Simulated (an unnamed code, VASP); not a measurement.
**BaHI: VASP beside the unnamed code**

One calculation is typed for both programs; each brings its own data sets. How far apart do they land? The cell is taken from a series of runs on this material, whose earlier steps may have relaxed, scaled, displaced or heated it; both programs get it as it stands.

Program: the unnamed code. Level of theory: plane waves, with VASP 6.6.1 beside it; LDA. Results are calculated unless marked as measured.

**1. The starting structure**

The cell holds 6 atoms: 2 I, 2 Ba and 2 H. Cell: a = 4.828 Å, b = 4.828 Å, c = 20.035 Å, α = 90.0°, β = 90.0°, γ = 90.0°. It derives from BaHI. As first built, before any earlier steps moved the atoms or strained the cell (in the runner's words): kind sheets cut from a layered crystal; sheets 1. Regions: layer 1, 1 atom (1 I); layer 2, 1 atom (1 I); layer 3, 2 atoms (2 Ba); middle, 1 atom (1 H); other layers, 1 atom (1 H). Vacuum lies along c.

**2. The unnamed code: single point, LDA**

The unnamed code runs on its default PAW (the set named soft_2) files.

With cell and atoms fixed, the geometry can't cause a difference; cores, projectors, grids and the points listed under the comparison can.

File input.yaml:

```yaml
crystal:
  lattice:
    - [4.828, 0.0, 0.0]
    - [0.0, 4.828, 0.0]
    - [0.0, 0.0, 20.03488]
  atoms:
    - { symbol: I, position: [0.5, 0.0, 0.6176754511] }
    - { symbol: Ba, position: [0.0, 0.5, 0.5571835787] }
    - { symbol: H, position: [0.5, 0.5, 0.5] }
    - { symbol: H, position: [0.0, 0.0, 0.5] }
    - { symbol: Ba, position: [0.5, 0.0, 0.4428164213] }
    - { symbol: I, position: [0.0, 0.5, 0.3823245489] }
kpoints:
  mp_grid: { grid: [6, 6, 1] }
scf:
  occupations: { method: fermi_dirac, width: 0.02 }
  n_extra_bands: 8
hamiltonian:
  xc: lda
  pseudopotentials: { kind: paw }
output:
  forces: true
  write_potential: true
  volumetric_format: []
  core_levels:
    shells: { I: "3d", Ba: "3d" }
    counted_from: conduction_bottom
    add_spin: always
```

Run with:

```sh
$ dft run input.yaml --threads 2 --pin off --max-ram 4096MiB --backend cpu --events-out ev --progress --plain --runs-dir out
```

Numbers of over 12 decimals in the logs are rounded to 6 here.

What it wrote:

```text
scf.n_extra_bands = 8 over 28 filled bands (N_el = 56.0): the run solves 36 bands
Engine: dft, aarch64-unknown-linux-gnu
Pseudopotentials: kind: paw
Pseudopotential: I, paw, valence charge 17, recommended cutoff 420 eV (normal), I.paw
Pseudopotential: Ba, paw, valence charge 10, recommended cutoff 420 eV (normal), Ba.paw
Pseudopotential: H, paw, valence charge 1, recommended cutoff 420 eV (normal), H.paw
Functional definition: SPW92
  exchange = slater_x
  correlation = pw_c
Crystal: 6 atoms, lattice volume = 467.005 Å³
Basis set: ecut = 420 eV, 9087 PW (Γ)
Bands: 36, of which v1, the nominal top of the filled ones, is band 28 counted from 1 (27 counted from 0)
Symmetry: 16 space group operations
Space group: P4/nmm (ITA 129), of the structure as read, at distance tolerance 7.8e-5 Å
k-points: 10 of 36
Non-local potential: I, projectors of the file, l = 0: 2, l = 1: 2, l = 2: 2, l = 3: 2
Non-local potential: Ba, projectors of the file, l = 0: 3, l = 1: 2, l = 2: 2, l = 3: 2
Non-local potential: H, projectors of the file, l = 0: 2, l = 1: 1
PAW form: soft (Blöchl's): semilocal exchange-correlation on the pseudo side does not see the compensation charge
PAW frozen core: I, regenerated for the run's functional, and the local potential with it (the file was generated under x = pbe(κ = 0.804, μ = 0.219515), c = pbe(β = 0.066725))
PAW frozen core: Ba, regenerated for the run's functional, and the local potential with it (the file was generated under x = pbe(κ = 0.804, μ = 0.219515), c = pbe(β = 0.066725))
PAW one-centre angular grid: I, 590 points (default); XC on 64 Gauss nodes
PAW one-centre angular grid: Ba, 194 points (default); XC on 64 Gauss nodes
PAW one-centre angular grid: H, 110 points (default); XC on 64 Gauss nodes
Initial density: superposition of atomic densities (neutral atoms: chi_scale 0, normalization atom), corrected by the library's trained network
Initial wavefunctions: pseudopotential atomic-orbital guess
Functional: x = slater, c = lda
SCF iter   1: F=—  HF=-26309.220500 eV  |F-HF|=—  |Δ(HF+E_count)|=         —  Δρ=3.82e-3  dr2=6.51e-2  ethr=1.77e-3  ⟨swp⟩=18.2  Hψ=2756  notcnv=0
preconditioner: auto → Resta (q_TF=auto, 1.916 Å⁻¹)  ε∞=1.8  [insulator: Δε(μ)=3.075 eV  Ē_g=11.119 eV  σ=0.020 eV  W_gap=1.00  n_scr=60 (ndim 8)  ℏωp=9.7 eV  f_vac=0.604  D(μ)=0.00/eV (n_scr^D=0)  ε∞_Penn≈1.8  vacuum switching on, ρ_ref=9.0e-3 e/Å³]
SCF iter   2: F=—  HF=-26309.204296 eV  |F-HF|=—  |Δ(HF+E_count)|=   1.62e-2  Δρ=1.57e-3  dr2=7.38e-3  ethr=1.16e-4  ⟨swp⟩=3.3  Hψ=631  notcnv=0  defer=27
SCF iter   3: F=—  HF=-26309.204093 eV  |F-HF|=—  |Δ(HF+E_count)|=   2.03e-4  Δρ=3.98e-4  dr2=8.71e-4  ethr=1.32e-5  ⟨swp⟩=2.7  Hψ=554  notcnv=0  defer=27
SCF iter   4: F=—  HF=-26309.204098 eV  |F-HF|=—  |Δ(HF+E_count)|=   5.23e-6  Δρ=1.43e-4  dr2=7.91e-5  ethr=1.56e-6  ⟨swp⟩=2.8  Hψ=589  notcnv=0  defer=27
SCF iter   5: F=—  HF=-26309.204169 eV  |F-HF|=—  |Δ(HF+E_count)|=   7.03e-5  Δρ=1.45e-5  dr2=8.28e-7  ethr=1.41e-7  ⟨swp⟩=2.9  Hψ=591  notcnv=0  defer=27
SCF iter   6: F=-26309.204169 eV  HF=-26309.204169 eV  |F-HF|=1.65e-7  |Δ(HF+E_count)|=   4.57e-7  Δρ=4.23e-6  dr2=5.48e-8  ethr=1.79e-10  ⟨swp⟩=19.9  Hψ=3711  notcnv=0
SCF 1 converged in 6 iterations: F = -26309.204169 eV  dr2 = 5.48e-8
  Residual-converged pass: ⟨swp⟩=1.0  Hψ=400  notcnv=0  max |occ|·‖R‖ = 6.9e-9 eV (tolerance 1.0e-8 eV)  dr2=5.48e-8  dr2_onsite=5.77e-9  max |Δocc| = 0.0e0
  greatest PAW one-centre occupation: 1.000 electrons in one spin orbital (limit 2), on the I atom at site 5 (counted from 0), in its partial waves of l = 2
WARN: The output density's exchange-correlation potential varies sharply where the density is thin. Do not read a vacuum level from v_tot or v_xc, or from such a field of the output density. On a cell that repeats whose density bears no net charge and no dipole along the vacuum's axis use v_es (v_loc + v_h of the components); under efield.dipole_correction with no amplitude use v_es + v_field, which holds any externa [...]
── core hole 1/2: 3d of I 0 ──
── 3d of I 0: 621.357 eV over the cell without the hole, in 17 iterations ──
── core hole 2/2: 3d of Ba 1 ──
── 3d of Ba 1: 780.699 eV over the cell without the hole, in 18 iterations ──
SCF converged after 6 iterations
Free energy (F): -26309.204169 eV
Harris-Foulkes:  -26309.204169 eV  (|F-HF|=1.65e-7)
Internal energy: -26309.204169 eV  (E = F + TS)
E sigma→0 (E₀):  -26309.204169 eV
Fermi energy:    0.346477 eV
--- Per-component energies (eV) ---
  E_band       = -1264.550566
  E_kinetic    = 742.568430
  E_local      = -22113.180394  (includes V_loc(G=0)·N_el)
  E_nonlocal   = -48.233242
  E_hartree    = 10813.281684
  E_xc         = -606.429096
  E_vxc        = -552.631135  (∫ρ·V_xc dr)
  E_paw        = -19437.114842  (= ΣΔE_a)
  E_vpaw       = -919.643388  (= ΣTr[D̂ρ^β])
  E_aug_tail   = -0.002097  (compensation charges beyond the density's cutoff)
  E_ewald      = 4337.777927
  E_core_change = 2.127461  (= ΣΔE_core)
  E_smearing   = -0.000000  (= −TS)
  E_closure    = -0.000000  (closes the sum)
  Σ components = -26309.204169   (vs F -26309.204169, Δ=0.00e0)
--- Forces (eV/Å), atoms counted from 1 ---
  atom   1  I      0.00000000     0.00000000     0.06558774
  atom   2  Ba     0.00000000     0.00000000     0.03737221
  atom   3  H      0.00000000     0.00000000     0.00000000
  atom   4  H      0.00000000     0.00000000    -0.00000000
  atom   5  Ba     0.00000000     0.00000000    -0.03737221
  atom   6  I      0.00000000     0.00000000    -0.06558774
  max |Σ_I F_I| component: 4.10e-28 eV/Å
--- Band table (eV; the first three rows and the last of 10) ---
  k-point 0: bands = [... 24 lower, -2.6579, -2.5070, -2.5070, -1.4640, 1.9149, 2.4891, 2.4891, 2.5065, ... 4 higher]
  k-point 1: bands = [... 24 lower, -2.7295, -2.5789, -2.4316, -1.3035, 2.0717, 2.2214, 2.2987, 2.7260, ... 4 higher]
  k-point 2: bands = [... 24 lower, -2.8469, -2.7404, -2.0555, -1.3045, 2.1854, 2.2764, 2.5297, 3.1602, ... 4 higher]
  k-point 9: bands = [... 24 lower, -2.9035, -2.9035, -1.9335, -1.9335, 2.7834, 2.7834, 3.7448, 3.7448, ... 4 higher]
--- Core levels from the conduction bottom, as differences alone (as output.core_levels.counted_from types it; a hole's nearest image at 4.8 Å) ---
  the holes have spin, as output.core_levels.add_spin types it
  atom         alike  shell      binding/eV   shift/eV difference/eV images/eV   SCF
  I 0              2     3d               –     +0.000       621.357         –    17
  Ba 1             2     3d               –     +0.000       780.699         –    18
  the dataset of I with a 3d hole: scattering error 0.001 eV; free atom: scalar-relativistic, large and small components
  the two lines of I's 3d: 3d3/2 +6.869 eV and 3d5/2 -4.580 eV off its levels, 2 : 3 in strength
  the dataset of Ba with a 3d hole: scattering error 0.002 eV; free atom: scalar-relativistic, large and small components
  the two lines of Ba's 3d: 3d3/2 +9.156 eV and 3d5/2 -6.104 eV off its levels, 2 : 3 in strength
```

Elapsed: 70 s, on 2 threads of Arm Neoverse V2, shared host; peak memory 0.81 GiB.

**3. VASP: single point, LDA**

The same cell, functional (in two slightly different forms), mesh and smearing now go to VASP, with its own data sets.

Lines of VASP's logs that name or quote its potential files are left out.

File INCAR:

```
PREC = Accurate ; ENCUT = 520
EDIFF = 1E-6 ; ISMEAR = -1
SIGMA = 0.02 ; LREAL = False
LASPH = True ; NELM = 60
ALGO = Normal ; ISIF = 2
LWAVE = False ; LCHARG = False
NBANDS = 27
```

File POSCAR:

```
BaHI
1.0
    4.8280000000      0.0000000000      0.0000000000
    0.0000000000      4.8280000000      0.0000000000
    0.0000000000      0.0000000000     20.0348800000
I Ba H
2 2 2
Direct
    0.5000000000      0.0000000000      0.6176754511
    0.0000000000      0.5000000000      0.3823245489
    0.0000000000      0.5000000000      0.5571835787
    0.5000000000      0.0000000000      0.4428164213
    0.5000000000      0.5000000000      0.5000000000
    0.0000000000      0.0000000000      0.5000000000
```

File KPOINTS:

```
regular mesh
0
Gamma
  6 6 1
```

The projector-augmented-wave data sets are I, Ba_sv and H (LDA family, release 64).

Run with:

```sh
$ mpirun -np 1 vasp_std > vasp.out
```

What it wrote:

```text
[banner, memory and clock lines left out]
POSCAR found type information on POSCAR I BaH
 POSCAR found :  3 types and       6 ions
 LDA part: xc-table for (Slater(with rela. corr.)+CA(PZ))
 , standard interpolation
 POSCAR, INCAR and KPOINTS ok, starting setup
 FFT: planning ... GRIDC
 FFT: planning ... GRID_SOFT
 FFT: planning ... GRID
 WAVECAR not read
 entering main loop
N       E                     dE             d eps       ncg     rms          rms(c)
DAV:   1     0.312943560119E+03    0.31294E+03   -0.12234E+04   556   0.970E+02
DAV:   2     0.189529475790E+02   -0.29399E+03   -0.28566E+03   754   0.205E+02
DAV:   3    -0.227823669779E+02   -0.41735E+02   -0.41603E+02   738   0.856E+01
DAV:   4    -0.244449560029E+02   -0.16626E+01   -0.16593E+01   912   0.168E+01
DAV:   5    -0.244815856414E+02   -0.36630E-01   -0.36625E-01   805   0.205E+00    0.788E+00
DAV:   6    -0.229416702966E+02    0.15399E+01   -0.17581E+00   628   0.548E+00    0.408E+00
DAV:   7    -0.224685728581E+02    0.47310E+00   -0.19812E+00   679   0.530E+00    0.139E+00
DAV:   8    -0.224705635845E+02   -0.19907E-02   -0.26010E-01   688   0.188E+00    0.900E-01
DAV:   9    -0.224647587479E+02    0.58048E-02   -0.80462E-03   792   0.347E-01    0.632E-01
DAV:  10    -0.224557172822E+02    0.90415E-02   -0.29335E-02   701   0.562E-01    0.333E-01
DAV:  11    -0.224561429541E+02   -0.42567E-03   -0.89934E-04   810   0.132E-01    0.209E-01
DAV:  12    -0.224588729281E+02   -0.27300E-02   -0.32088E-03   603   0.237E-01    0.243E-01
DAV:  13    -0.224597149389E+02   -0.84201E-03   -0.70500E-04   679   0.106E-01    0.233E-01
DAV:  14    -0.224601339958E+02   -0.41906E-03   -0.73896E-04   683   0.844E-02    0.269E-02
DAV:  15    -0.224609811693E+02   -0.84717E-03   -0.17227E-04   681   0.438E-02    0.186E-02
DAV:  16    -0.224613064068E+02   -0.32524E-03   -0.64884E-05   679   0.245E-02    0.358E-02
DAV:  17    -0.224614052786E+02   -0.98872E-04   -0.20052E-05   693   0.166E-02    0.384E-03
DAV:  18    -0.224614594214E+02   -0.54143E-04   -0.77831E-06   644   0.848E-03    0.541E-03
DAV:  19    -0.224614818472E+02   -0.22426E-04   -0.31550E-06   596   0.491E-03    0.157E-03
DAV:  20    -0.224615098380E+02   -0.27991E-04   -0.12757E-06   540   0.302E-03    0.192E-03
DAV:  21    -0.224615434513E+02   -0.33613E-04   -0.18594E-06   559   0.350E-03    0.386E-03
DAV:  22    -0.224615517880E+02   -0.83367E-05   -0.26996E-07   524   0.163E-03    0.167E-03
DAV:  23    -0.224615547893E+02   -0.30013E-05   -0.21185E-07   500   0.139E-03    0.122E-03
DAV:  24    -0.224615556440E+02   -0.85471E-06   -0.49875E-08   519   0.800E-04
   1 F= -.22461556E+02 E0= -.22461556E+02  d E =-.172990E-11
```

[end of part 1 of 2]

[Lines on the potential files, build, host, timing and source positions are cut from VASP's logs without a mark.]

[Logs are printed without paths, hosts, clocks, repeated set-up lines and the standing remarks that a program may print on its own settings, such as how far it seeks lower states.]

[Hosts, paths, dates, database ids (printed as entryN), source tags and the programs' standing remarks are cut or masked in the printed files.]

[VASP runs that did not converge can be left out without a line of their own.]
